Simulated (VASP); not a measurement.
# LiSi11HN16 (a cell with a defect) in VASP: notebook, part 3 of 3

VASP 6.6.1. Earlier steps stand in the parts before.

## 4. Single point, PBE

Contents of INCAR:

```
SYSTEM = LiSi11HN16
PREC = Accurate
ENCUT = 650
EDIFF = 1E-6
ISMEAR = 0
SIGMA = 0.01
LREAL = .FALSE.
LASPH = .TRUE.
NELM = 120
ALGO = Normal
ISIF = 2
LWAVE = .FALSE.
LCHARG = .FALSE.
GGA = PE
NELECT = 130.0
NBANDS = 84
GGA_COMPAT = .FALSE.
```

Contents of KPOINTS:

```
Automatic mesh
0
Gamma
  1 1 1
  0.25 0.25 0.25
```

Contents of POSCAR:

```
LiSi11HN16
1.0
    7.6633883346      0.0000000000      0.0000000000
   -3.8316941673      6.6366889768      0.0000000000
    0.0000000000      0.0000000000      5.8522779955
Si N Li H
11 16 1 1
Direct
    0.2403609352      0.8294268545      0.3733669963
    0.3991466180      0.2323745754      0.1212458684
    0.8287845869      0.5915877250      0.1213661276
    0.1858538892      0.4058922979      0.3612458785
    0.5965257847      0.7666900859      0.3679901385
    0.7734485962      0.1780172162      0.1191977481
    0.2400522918      0.8292376946      0.8657066853
    0.8402636717      0.6036074004      0.6207338315
    0.1882986697      0.4042386177      0.8691735131
    0.5966952740      0.7665664950      0.8689973024
    0.7840632618      0.1767460175      0.6191324496
    0.3400240419      0.6684959914      0.3611658944
    0.6669314088      0.3315156882      0.1224876546
    0.9738339348      0.6679223996      0.3667817313
    0.3067529052      0.9690799367      0.1199282196
    0.6829001773      0.7084696905      0.1190041572
    0.3348720196      0.3100592333      0.3524723586
    0.0306890662      0.3403624860      0.1140697210
    0.7104819698      0.0316987023      0.3684586469
    0.3400833311      0.6673143094      0.8704020776
    0.6933349787      0.3429846070      0.6343015558
    0.9746521623      0.6744998788      0.8762035030
    0.2980262488      0.9519236572      0.6196387966
    0.6830012484      0.7083387253      0.6185953808
    0.3403611592      0.3095814334      0.8816294786
    0.0430787577      0.3323686671      0.6152044960
    0.7086884435      0.0309929416      0.8690874506
    0.3886539226      0.2212472157      0.6101825778
    0.6182966208      0.3178902503      0.7873133954
```

Potentials or basis: VASP PAW PBE potentials, release 64 (Si, N, Li_sv, H).

Command:

```console
$ cat potpaw_PBE.64/Si/POTCAR potpaw_PBE.64/N/POTCAR potpaw_PBE.64/Li_sv/POTCAR potpaw_PBE.64/H/POTCAR > POTCAR
$ mpirun -np 1 vasp_std > vasp.out
```

OUTCAR:

```text
SYSTEM = LiSi11HN16
   PREC = Accurate
   ENCUT = 650
   EDIFF = 1E-6
   ISMEAR = 0
   LREAL = .FALSE.
   LASPH = .TRUE.
   NELM = 120
   ISIF = 2
   GGA = PE
   NELECT = 130.0

 ion  position               nearest neighbor table
   1  0.240  0.829  0.373-  23 1.65  12 1.75  15 1.75  14 1.78   7 2.88   7 2.97   5 3.00   8 3.03
                             4 3.06   2 3.07   3 3.11
   2  0.399  0.232  0.121-  17 1.65  25 1.67  15 1.77  13 1.80  28 2.86   4 2.93   9 2.94   3 3.06
                             1 3.07   7 3.08   6 3.10
   3  0.829  0.592  0.121-  14 1.73  22 1.73  13 1.74  16 1.75   8 2.92   8 2.93   6 2.98   2 3.06
                             5 3.07  10 3.09   1 3.11   7 3.12
   4  0.186  0.406  0.361-  17 1.64  12 1.75  26 1.76  18 1.78   9 2.88   2 2.93   9 2.97   5 2.97
                             1 3.06  11 3.07   6 3.09
   5  0.597  0.767  0.368-  12 1.72  16 1.75  24 1.76  19 1.76  10 2.92  10 2.93   4 2.97   1 3.00
                             3 3.07   8 3.09  11 3.10   6 3.10
   6  0.773  0.178  0.119-  18 1.73  13 1.74  19 1.75  27 1.76  11 2.93  11 2.93   3 2.98   4 3.09
                             2 3.10   5 3.10  10 3.11   9 3.12
   7  0.240  0.829  0.866-  23 1.65  15 1.75  20 1.75  22 1.77   1 2.88   1 2.97  10 3.00   8 3.02
                             9 3.08   2 3.08   3 3.12
   8  0.840  0.604  0.621-  14 1.73  21 1.74  22 1.74  24 1.75   3 2.92   3 2.93   7 3.02   1 3.03
                            11 3.08  10 3.08   5 3.09
   9  0.188  0.404  0.869-  25 1.65  20 1.75  26 1.77  18 1.78   4 2.88   2 2.94  10 2.97   4 2.97
                            11 3.06   7 3.08   6 3.12
  10  0.597  0.767  0.869-  20 1.72  16 1.75  24 1.75  27 1.76   5 2.92   5 2.93   9 2.97   7 3.00
                             8 3.08   3 3.09  11 3.09   6 3.11
  11  0.784  0.177  0.619-  26 1.73  21 1.73  27 1.75  19 1.75   6 2.93   6 2.93   9 3.06   4 3.07
                             8 3.08  10 3.09   5 3.10
  12  0.340  0.668  0.361-   5 1.72   1 1.75   4 1.75
  13  0.667  0.332  0.122-   6 1.74   3 1.74   2 1.80
  14  0.974  0.668  0.367-   3 1.73   8 1.73   1 1.78
  15  0.307  0.969  0.120-   1 1.75   7 1.75   2 1.77
  16  0.683  0.708  0.119-   3 1.75   5 1.75  10 1.75
  17  0.335  0.310  0.352-   4 1.64   2 1.65  28 1.79
  18  0.031  0.340  0.114-   6 1.73   9 1.78   4 1.78
  19  0.710  0.032  0.368-   6 1.75  11 1.75   5 1.76
  20  0.340  0.667  0.870-  10 1.72   9 1.75   7 1.75
  21  0.693  0.343  0.634-  29 1.03  11 1.73   8 1.74  28 2.04
  22  0.975  0.674  0.876-   3 1.73   8 1.74   7 1.77
  23  0.298  0.952  0.620-   7 1.65   1 1.65  28 1.82
  24  0.683  0.708  0.619-   8 1.75  10 1.75   5 1.76
  25  0.340  0.310  0.882-   9 1.65   2 1.67  28 1.84
  26  0.043  0.332  0.615-  11 1.73   4 1.76   9 1.77
  27  0.709  0.031  0.869-  11 1.75   6 1.76  10 1.76
  28  0.389  0.221  0.610-  17 1.79  23 1.82  25 1.84  21 2.04   2 2.86
  29  0.618  0.318  0.787-  21 1.03

  LATTYP: Found a hexagonal cell.
 ALAT       =     7.6633883346
 C/A-ratio  =     0.7636671587

  Lattice vectors:

 A1 = (   7.6633883346,   0.0000000000,   0.0000000000)
 A2 = (  -3.8316941673,   6.6366889768,   0.0000000000)
 A3 = (   0.0000000000,   0.0000000000,   5.8522779955)

Analysis of symmetry for initial positions (statically):
=====================================================================
 Subroutine PRICEL returns:
 Original cell was already a primitive cell.

 Routine SETGRP: Setting up the symmetry group for a
 hexagonal supercell.

 Subroutine GETGRP returns: Found  1 space group operations
 (whereof  1 operations were pure point group operations)
 out of a pool of 24 trial point group operations.

The static configuration has the point symmetry C_1 .
[... 131 lines left out ...]
   number of dos      NEDOS =    301   number of ions     NIONS =     29
   total plane-waves  NPLWV = 204800
   dimension x,y,z NGX =    64 NGY =   64 NGZ =   50
   dimension x,y,z NGXF=   128 NGYF=  128 NGZF=  100
   ions per type =              11  16   1   1
   NGX,Y,Z   is equivalent  to a cutoff of  13.88, 13.88, 14.20 a.u.
   NGXF,Y,Z  is equivalent  to a cutoff of  27.77, 27.77, 28.41 a.u.
 SYSTEM =  LiSi11HN16
   PREC   = accura    normal or accurate (medium, high low for compatibility)
   ISTART =      0    job   : 0-new  1-cont  2-samecut
   ICHARG =      2    charge: 1-file 2-atom 10-const
   ISPIN  =      1    spin polarized calculation?
   LNONCOLLINEAR =      F non collinear calculations
   LSORBIT =      F    spin-orbit coupling
   LASPH  =      T    aspherical Exc in radial PAW
   ENCUT  =  650.0 eV  47.77 Ry    6.91 a.u.  15.93 15.93 12.17*2*pi/ulx,y,z
   NELM   =    120;   NELMIN=  2; NELMDL= -5     # of ELM steps
   EDIFF  = 0.1E-05   stopping-criterion for ELM
   LREAL  =      F    real-space projection
   EDIFFG = 0.1E-04   stopping-criterion for IOM
   NSW    =      0    number of steps for IOM
   IBRION =     -1    ionic relax: 0-MD 1-quasi-New 2-CG
   NFREE  =      0    steps in history (QN), initial steepest desc. (CG)
   ISIF   =      2    stress and relaxation
   ISYM   =      2    0-nonsym 1-usesym 2-fastsym
   POTIM  = 0.5000    time-step for ionic-motion
   TEBEG  =    0.0;   TEEND  =   0.0 temperature during run
   PSTRESS=    0.0 pullay stress
   NELECT =     130.0000    total number of electrons
   NUPDOWN=      -1.0000    fix difference up-down
   EMIN   =  10.00;   EMAX   =-10.00  energy-range for DOS
   EFERMI =   0.00;   METHOD = LEGACY
   ISMEAR =     0;   SIGMA  =   0.01  broadening in eV -4-tet -1-fermi 0-gaus
   EFERMI_NEDOS =   21; number of points for ismear=-14 and -15
   IALGO  =     38    algorithm
   IMIX   =      4    mixing-type and parameters
     AMIX     =   0.40;   BMIX     =  1.00
     AMIX_MAG =   1.60;   BMIX_MAG =  1.00
  volume/ion in A,a.u.               =      10.26        69.26
  Fermi-wavevector in a.u.,A,eV,Ry     =   1.242101  2.347230 20.991267  1.542815
  Thomas-Fermi vector in A             =   2.376470
   LORBIT       =      0    0 simple, 1 ext, 2 COOP (PROOUT), +10 PAW based schemes
   GGA     = PE    functional components
   LHFCALC =     F    Hartree Fock is set to
   AEXX    =    0.0000 exact exchange contribution
   IVDW    =     0    specifies the selected vdW correction
   LEPSILON=     F    determine dielectric tensor
   LRPA    =     F    only Hartree local field effects (RPA)
 non-spin polarized calculation
 Gauss-broadening in eV      SIGMA  =   0.01
  energy-cutoff  :      650.00
  volume of cell :      297.64
 maximum number of plane-waves:     11209
   NGX = 31   NGY = 31   NGZ = 25

 number of electron     130.0000006 magnetization

 Free energy of the ion-electron system (eV)
  ---------------------------------------------------
  ext. energy  EPLUGINS =         0.00000000
  ---------------------------------------------------
  free energy    TOTEN  =      -211.72023729 eV

  energy without entropy =     -211.72023729  energy(sigma->0) =     -211.72023729

 E-fermi :   6.4191     XC(G=0): -10.7090

 val. band max:        6.2596731140   @ k =   0.5000   0.2500   0.2500
 cond. band min:      10.7646149473   @ k =  -0.2500  -0.2500   0.2500
 fundamental gap:      4.5049418333
 Fermi energy:         6.4190557330

 k-point     1 :       0.2500    0.2500    0.2500
  band No.  band energies     occupation
      1     -35.8871      2.00000
      2     -11.6853      2.00000
      3     -11.1915      2.00000
      4     -10.5996      2.00000
      5     -10.4367      2.00000
      6     -10.1195      2.00000
[... 469 lines left out ...]
     76      12.5055      0.00000
     77      12.7486      0.00000
 [bands above 77 left out]

------------------------ aborting loop because EDIFF is reached ----------------------------------------

  FORCE on cell =-STRESS in cart. coord.  units (eV):
  Direction    XX          YY          ZZ          XY          YZ          ZX
  --------------------------------------------------------------------------------------
  -------------------------------------------------------------------------------------
  Total       31.3578042     28.0621670     28.8942276     -2.3848884      0.3865975     -0.4380540
  in kB      168.7947675    151.0548038    155.5336720    -12.8375279      2.0810012     -2.3579847
  external PRESSURE =     158.4610811 kB  Pullay stress =       0.0000000 kB

 VOLUME and BASIS-vectors are now :
 -----------------------------------------------------------------------------
  energy-cutoff  :      650.00
  volume of cell :      297.64
      direct lattice vectors                 reciprocal lattice vectors
     7.663388335  0.000000000  0.000000000     0.130490581  0.075338772  0.000000000
    -3.831694167  6.636688977  0.000000000     0.000000000  0.150677545  0.000000000
     0.000000000  0.000000000  5.852277995     0.000000000  0.000000000  0.170873633

 POSITION                                       TOTAL-FORCE (eV/Angst)
 -----------------------------------------------------------------------------------
     -1.33613      5.50465      2.18505        -0.075555     -0.093510      0.014812
      2.16843      1.54220      0.70956        -0.059843      0.098582     -0.007779
      4.08451      3.92618      0.71027        -0.009647     -0.033321     -0.005142
     -0.13098      2.69378      2.11411        -0.020481      0.016492      0.005116
      1.63369      5.08828      2.15358         0.045230     -0.084783      0.013196
      5.24513      1.18144      0.69758         0.085227      0.099365     -0.048291
[... 21 lines left out ...]
      2.13065      1.46835      3.57096         0.032733      0.072221     -0.016132
      3.52019      2.10974      4.60758        -0.027086     -0.019831      0.010889
 -----------------------------------------------------------------------------------
    total drift:                                0.000051      0.000405     -0.000049

  FREE ENERGIE OF THE ION-ELECTRON SYSTEM (eV)
  ---------------------------------------------------
  free  energy   TOTEN  =      -211.7202372917 eV

  energy  without entropy=     -211.7202372917  energy(sigma->0) =     -211.72023729
```

Run time: 5.6 min. Hardware: 1 thread of Intel Xeon 8481C, shared host; peak memory 0.57 GiB.

Results:

- Free energy: -211.7202 eV
- Largest force: 0.179 eV/Å

Forces on the atoms (eV/Å):
```
Si  -0.076 -0.094  0.015
Si  -0.060  0.099 -0.008
Si  -0.010 -0.033 -0.005
Si  -0.020  0.016  0.005
Si   0.045 -0.085  0.013
Si   0.085  0.099 -0.048
Si  -0.093 -0.088  0.064
Si   0.021 -0.046 -0.033
Si  -0.019  0.025 -0.035
Si   0.061 -0.083  0.011
Si   0.073  0.087 -0.022
N   -0.019  0.003  0.070
N    0.080  0.023 -0.088
N    0.084  0.106  0.050
N    0.022 -0.093 -0.013
N   -0.022 -0.005  0.025
N    0.002 -0.002 -0.117
N   -0.117 -0.109  0.082
N   -0.041  0.078  0.021
N   -0.052  0.004  0.074
N    0.012  0.014 -0.102
N    0.094  0.080 -0.087
N    0.024 -0.039 -0.045
N   -0.035  0.010  0.043
N    0.036 -0.044  0.070
N   -0.066 -0.078  0.047
N   -0.015  0.102  0.017
Li   0.033  0.072 -0.016
H   -0.027 -0.020  0.011
```

Caveat: the cell carries a net charge on a neutralising background, which shifts energy and pressure; the cell is charged against a uniform background, so pressure and absolute levels hang on convention.
